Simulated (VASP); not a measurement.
# SrTe (Fm-3m) in VASP: relaxation of cell and atoms with BLYP+D3(BJ)

Aim: the relaxation of cell and atoms of SrTe with BLYP+D3(BJ).

Program: VASP 6.6.1. These are calculated values, not measurements. Logs are shortened: lines on timing, memory, paths and dates and some standing lists are left out, and cuts for length are marked.

### Step 1. The cell of the first run

Symmetry: Fm-3m, No. 225, cubic system. Conventional cell: a = 6.712 Å, b = 6.712 Å, c = 6.712 Å, α = 90.00°, β = 90.00°, γ = 90.00°. Within 4.4 Å of Sr (site symmetry m-3m) lie 6 Te at 3.36 Å. Within 4.4 Å of Te (site symmetry m-3m) lie 6 Sr at 3.36 Å.

### Step 2. Relaxation of cell and atoms, BLYP+D3(BJ)

Input file INCAR:

```
  AGGAC = 1.0
  AGGAX = 1.0
  ALDAC = 0.0
  ALDAX = 1.0
  ALGO = Normal
  EDIFF = 1E-7
  EDIFFG = -0.005
  ENCUT = 500
  GGA = B5
  GGA_COMPAT = F
  IBRION = 2
  ISIF = 3
  ISMEAR = 0
  IVDW = 12
  LASPH = T
  LCHARG = F
  LREAL = F
  LWAVE = F
  NELM = 120
  NELMIN = 4
  NSW = 80
  PREC = Accurate
  SIGMA = 0.02
  VDW_A1 = 0.4298
  VDW_A2 = 4.2359
  VDW_S6 = 1.0
  VDW_S8 = 2.6996
```

Input file KPOINTS:

```
k-points
0
Gamma
  6 6 6
```

Input file POSCAR:

```
SrTe
1.0
    0.0000000000      3.3558353104      3.3558353104
    3.3558353104      0.0000000000      3.3558353104
    3.3558353104      3.3558353104      0.0000000000
Sr Te
1 1
Direct
    0.0000000000      0.0000000000      0.0000000000
    0.5000000000      0.5000000000      0.5000000000
```

Potentials or basis: VASP PAW PBE potentials, release 64 (Sr_sv, Te).

Command:

```
$ cat potpaw_PBE.64/Sr_sv/POTCAR potpaw_PBE.64/Te/POTCAR > POTCAR
$ mpirun -np 1 vasp_std > vasp.out
```

OUTCAR:

```text
EDIFF = 1E-7
   EDIFFG = -0.005
   ENCUT = 500
   GGA = B5
   IBRION = 2
   ISIF = 3
   ISMEAR = 0
   IVDW = 12
   LASPH = T
   LREAL = F
   NELM = 120
   NELMIN = 4
   NSW = 80
   PREC = Accurate
 IVDW          = 12

 ion  position               nearest neighbor table
   1  0.000  0.000  0.000-   2 3.36   2 3.36   2 3.36   2 3.36   2 3.36   2 3.36
   2  0.500  0.500  0.500-   1 3.36   1 3.36   1 3.36   1 3.36   1 3.36   1 3.36

  LATTYP: Found a face centered cubic cell.
 ALAT       =     6.7116706208

  Lattice vectors:

 A1 = (   0.0000000000,   3.3558353104,   3.3558353104)
 A2 = (   3.3558353104,   0.0000000000,   3.3558353104)
 A3 = (   3.3558353104,   3.3558353104,   0.0000000000)

Analysis of symmetry for initial positions (statically):
=====================================================================
 Subroutine PRICEL returns:
 Original cell was already a primitive cell.

 Routine SETGRP: Setting up the symmetry group for a
 face centered cubic supercell.

 Subroutine GETGRP returns: Found 48 space group operations
 (whereof 48 operations were pure point group operations)
 out of a pool of 48 trial point group operations.

The static configuration has the point symmetry O_h .

Analysis of symmetry for dynamics (positions and initial velocities):
=====================================================================
 Subroutine PRICEL returns:
 Original cell was already a primitive cell.

 Routine SETGRP: Setting up the symmetry group for a
 face centered cubic supercell.

 Subroutine GETGRP returns: Found 48 space group operations
 (whereof 48 operations were pure point group operations)
 out of a pool of 48 trial point group operations.

The dynamic configuration has the point symmetry O_h .

 Subroutine INISYM returns: Found 48 space group operations
 (whereof 48 operations are pure point group operations),
 and found     1 'primitive' translations

----------------------------------------------------------------------------------------

                                     Primitive cell

  volume of cell :      75.5844

  direct lattice vectors                    reciprocal lattice vectors
     0.000000000  3.355835310  3.355835310    -0.148994201  0.148994201  0.148994201
     3.355835310  0.000000000  3.355835310     0.148994201 -0.148994201  0.148994201
     3.355835310  3.355835310  0.000000000     0.148994201  0.148994201 -0.148994201

  length of vectors
     4.745867809  4.745867809  4.745867809     0.258065526  0.258065526  0.258065526

  position of ions in fractional coordinates (direct lattice)
     0.000000000  0.000000000  0.000000000
     0.500000000  0.500000000  0.500000000

  ion indices of the primitive-cell ions
   primitive index   ion index
                 1           1
                 2           2

----------------------------------------------------------------------------------------

 KPOINTS: k-points

Automatic generation of k-mesh.
 Grid dimensions read from file:
 generate k-points for:    6    6    6

 Generating k-lattice:

  Cartesian coordinates                     Fractional coordinates (reciprocal lattice)
    -0.024832367  0.024832367  0.024832367     0.166666667  0.000000000  0.000000000
     0.024832367 -0.024832367  0.024832367     0.000000000  0.166666667  0.000000000
     0.024832367  0.024832367 -0.024832367     0.000000000  0.000000000  0.166666667

  Length of vectors
     0.043010921  0.043010921  0.043010921

  Shift w.r.t. Gamma in fractional coordinates (k-lattice)
     0.000000000  0.000000000  0.000000000

 Subroutine IBZKPT returns following result:
 ===========================================

 Found     16 irreducible k-points:

 Following reciprocal coordinates:
            Coordinates               Weight
  0.000000  0.000000  0.000000      1.000000
  0.166667  0.000000  0.000000      8.000000
  0.333333  0.000000  0.000000      8.000000
  0.500000  0.000000  0.000000      4.000000
  0.166667  0.166667  0.000000      6.000000
  0.333333  0.166667  0.000000     24.000000
[... 8 lines left out ...]
 -0.333333  0.333333  0.166667     24.000000
 -0.333333  0.500000  0.166667     12.000000
   k-points           NKPTS =     16   k-points in BZ     NKDIM =     16   number of bands    NBANDS=     12
   number of dos      NEDOS =    301   number of ions     NIONS =      2
   total plane-waves  NPLWV =  46656
   dimension x,y,z NGX =    36 NGY =   36 NGZ =   36
   dimension x,y,z NGXF=    72 NGYF=   72 NGZF=   72
   ions per type =               1   1
   NGX,Y,Z   is equivalent  to a cutoff of  12.61, 12.61, 12.61 a.u.
   NGXF,Y,Z  is equivalent  to a cutoff of  25.22, 25.22, 25.22 a.u.
 SYSTEM =  unknown system
   PREC   = accura    normal or accurate (medium, high low for compatibility)
   ISTART =      0    job   : 0-new  1-cont  2-samecut
   ICHARG =      2    charge: 1-file 2-atom 10-const
   ISPIN  =      1    spin polarized calculation?
   LNONCOLLINEAR =      F non collinear calculations
   LSORBIT =      F    spin-orbit coupling
   LASPH  =      T    aspherical Exc in radial PAW
   ENCUT  =  500.0 eV  36.75 Ry    6.06 a.u.   8.65  8.65  8.65*2*pi/ulx,y,z
   NELM   =    120;   NELMIN=  4; NELMDL= -5     # of ELM steps
   EDIFF  = 0.1E-06   stopping-criterion for ELM
   LREAL  =      F    real-space projection
   EDIFFG = -.5E-02   stopping-criterion for IOM
   NSW    =     80    number of steps for IOM
   IBRION =      2    ionic relax: 0-MD 1-quasi-New 2-CG
   NFREE  =      1    steps in history (QN), initial steepest desc. (CG)
   ISIF   =      3    stress and relaxation
   ISYM   =      2    0-nonsym 1-usesym 2-fastsym
   POTIM  = 0.5000    time-step for ionic-motion
   TEBEG  =    0.0;   TEEND  =   0.0 temperature during run
   PSTRESS=    0.0 pullay stress
   NELECT =      16.0000    total number of electrons
   NUPDOWN=      -1.0000    fix difference up-down
   EMIN   =  10.00;   EMAX   =-10.00  energy-range for DOS
   EFERMI =   0.00;   METHOD = LEGACY
   ISMEAR =     0;   SIGMA  =   0.02  broadening in eV -4-tet -1-fermi 0-gaus
   EFERMI_NEDOS =   21; number of points for ismear=-14 and -15
   IALGO  =     38    algorithm
   IMIX   =      4    mixing-type and parameters
     AMIX     =   0.40;   BMIX     =  1.00
     AMIX_MAG =   1.60;   BMIX_MAG =  1.00
  volume/ion in A,a.u.               =      37.79       255.03
  Fermi-wavevector in a.u.,A,eV,Ry     =   0.975673  1.843754 12.951894  0.951937
  Thomas-Fermi vector in A             =   2.106231
   LORBIT       =      0    0 simple, 1 ext, 2 COOP (PROOUT), +10 PAW based schemes
   GGA     = B5    functional components
   LHFCALC =     F    Hartree Fock is set to
   AEXX    =    0.0000 exact exchange contribution
   IVDW    =    12    specifies the selected vdW correction
   LEPSILON=     F    determine dielectric tensor
   LRPA    =     F    only Hartree local field effects (RPA)
 conjugate gradient relaxation of ions
 non-spin polarized calculation
 Gauss-broadening in eV      SIGMA  =   0.02
  energy-cutoff  :      500.00
  volume of cell :       75.58
 maximum number of plane-waves:      1936
 NGX is ok and might be reduce to    36
   NGX = 17   NGY = 17   NGZ = 17

--------------------------------------- Ionic step        1  -------------------------------------------

 number of electron      16.0000000 magnetization

 Free energy of the ion-electron system (eV)
  ---------------------------------------------------
  ext. energy  EPLUGINS =         0.00000000
  ---------------------------------------------------
  free energy    TOTEN  =        -7.22741264 eV

  energy without entropy =       -7.22741264  energy(sigma->0) =       -7.22741264

------------------------ aborting loop because EDIFF is reached ----------------------------------------

 Edisp (eV)   -1.59502

 E8    (eV) :    -1.2456

  FORCE on cell =-STRESS in cart. coord.  units (eV):
  Direction    XX          YY          ZZ          XY          YZ          ZX
  --------------------------------------------------------------------------------------
  -------------------------------------------------------------------------------------
  Total      -0.77317    -0.77317    -0.77317    -0.00000     0.00000    -0.00000
  in kB     -16.38901   -16.38901   -16.38901    -0.00000     0.00000    -0.00000
  external pressure =      -16.39 kB  Pullay stress =        0.00 kB

 VOLUME and BASIS-vectors are now :
 -----------------------------------------------------------------------------
  energy-cutoff  :      500.00
  volume of cell :       75.58
      direct lattice vectors                 reciprocal lattice vectors
     0.000000000  3.355835310  3.355835310    -0.148994201  0.148994201  0.148994201
     3.355835310  0.000000000  3.355835310     0.148994201 -0.148994201  0.148994201
     3.355835310  3.355835310  0.000000000     0.148994201  0.148994201 -0.148994201
[... 41 lines left out ...]
 POSITION                                       TOTAL-FORCE (eV/Angst)
 -----------------------------------------------------------------------------------
      3.29325     -0.00000      3.29325         0.000000     -0.000000     -0.000000
      3.29325      3.29325      3.29325        -0.000000      0.000000      0.000000
 -----------------------------------------------------------------------------------
    total drift:                                0.000000      0.000000      0.000000

  FREE ENERGIE OF THE ION-ELECTRON SYSTEM (eV)
  ---------------------------------------------------
  free  energy   TOTEN  =        -8.8410609842 eV

  energy  without entropy=       -8.8410609842  energy(sigma->0) =       -8.84106098

--------------------------------------- Ionic step        3  -------------------------------------------

 number of electron      16.0000000 magnetization

 Free energy of the ion-electron system (eV)
  ---------------------------------------------------
  ext. energy  EPLUGINS =         0.00000000
  ---------------------------------------------------
  free energy    TOTEN  =        -7.16138121 eV

  energy without entropy =       -7.16138121  energy(sigma->0) =       -7.16138121

 E-fermi :   3.5666     XC(G=0):  -8.0697

 val. band max:        3.4692750184   @ k =   0.0000   0.0000   0.0000
 cond. band min:       5.2329301532   @ k =   0.5000   0.5000   0.0000
 fundamental gap:      1.7636551348
 Fermi energy:         3.5666193301

 k-point     1 :       0.0000    0.0000    0.0000
  band No.  band energies     occupation
      1     -31.2492      2.00000
      2     -13.2922      2.00000
      3     -13.2922      2.00000
      4     -13.2922      2.00000
      5      -6.5749      2.00000
      6       3.4693      2.00000
      7       3.4693      2.00000
      8       3.4693      2.00000
      9       6.6482      0.00000
     10       6.7366      0.00000
     11       6.7366      0.00000
     12       6.7366      0.00000

 k-point     2 :       0.1667    0.0000    0.0000
  band No.  band energies     occupation
      1     -31.2479      2.00000
      2     -13.3280      2.00000
      3     -13.2937      2.00000
      4     -13.2937      2.00000
      5      -6.4202      2.00000
      6       2.4476      2.00000
      7       3.0841      2.00000
      8       3.0841      2.00000
      9       6.7330      0.00000
     10       7.0912      0.00000
     11       7.0912      0.00000
     12       7.9497      0.00000
[... 234 lines left out ...]
 POSITION                                       TOTAL-FORCE (eV/Angst)
 -----------------------------------------------------------------------------------
      0.00000      0.00000      0.00000        -0.000000      0.000000     -0.000000
      3.30174      3.30174      3.30174         0.000000     -0.000000      0.000000
 -----------------------------------------------------------------------------------
    total drift:                                0.000000      0.000000      0.000000

  FREE ENERGIE OF THE ION-ELECTRON SYSTEM (eV)
  ---------------------------------------------------
  free  energy   TOTEN  =        -8.8415766244 eV

  energy  without entropy=       -8.8415766244  energy(sigma->0) =       -8.84157662

 reached required accuracy - stopping structural energy minimisation
```

Run time: 2.3 min. Hardware: 1 thread of AMD EPYC, shared host; peak memory 0.19 GiB.

Results:

* Free energy: -8.8416 eV
* Relaxed volume: 35.99 Å³/atom
* Relaxed cell: a = 4.669 Å, b = 4.669 Å, c = 4.669 Å, α = 60.00°, β = 60.00°, γ = 60.00°
* Space group after relaxing (to 0.1 Å): Fm-3m (No. 225)
* Energy gained by relaxing: 9.6 meV/atom
* Ionic steps: 3
* Pressure after relaxing: 0.0 GPa
* Band gap on the k mesh: 1.76 eV (least direct gap 2.50 eV)
* Dispersion energy per atom: -0.840 eV

Step by step:
| step | energy change (eV) | largest force (eV/Å) | pressure (GPa) | volume (Å³) |
| --- | --- | --- | --- | --- |
| 1 | 0.0000 | 0.0000 | -1.64 | 75.58 |
| 2 | -0.0186 | 0.0000 | 0.29 | 71.43 |
| 3 | -0.0191 | 0.0000 | 0.00 | 71.99 |

Final structure:
```yaml
crystal:
  lattice:
    - [0.00000, 3.30174, 3.30174]
    - [3.30174, 0.00000, 3.30174]
    - [3.30174, 3.30174, 0.00000]
  atoms:
    - { symbol: Sr, position: [0.00000, 0.00000, 0.00000] }
    - { symbol: Te, position: [0.50000, 0.50000, 0.50000] }
```

Levels at points of the mesh, in eV from the valence-band top:
```tsv
k point	band 5	band 6	band 7	band 8	band 9	band 10	band 11	band 12
(0.00, 0.00, 0.00)	-10.04	0.00	0.00	0.00	3.18	3.27	3.27	3.27
(0.50, 0.00, 0.00)	-9.37	-2.85	-1.16	-1.16	4.18	5.20	5.30	5.30
(0.50, 0.50, 0.00)	-9.59	-1.95	-0.73	-0.73	1.76	4.06	4.77	6.10
```

Caveat: the PAW data sets were made with another functional, which shifts forces and pressure a little; spin-orbit coupling is left out, which moves the levels of the heavy elements.
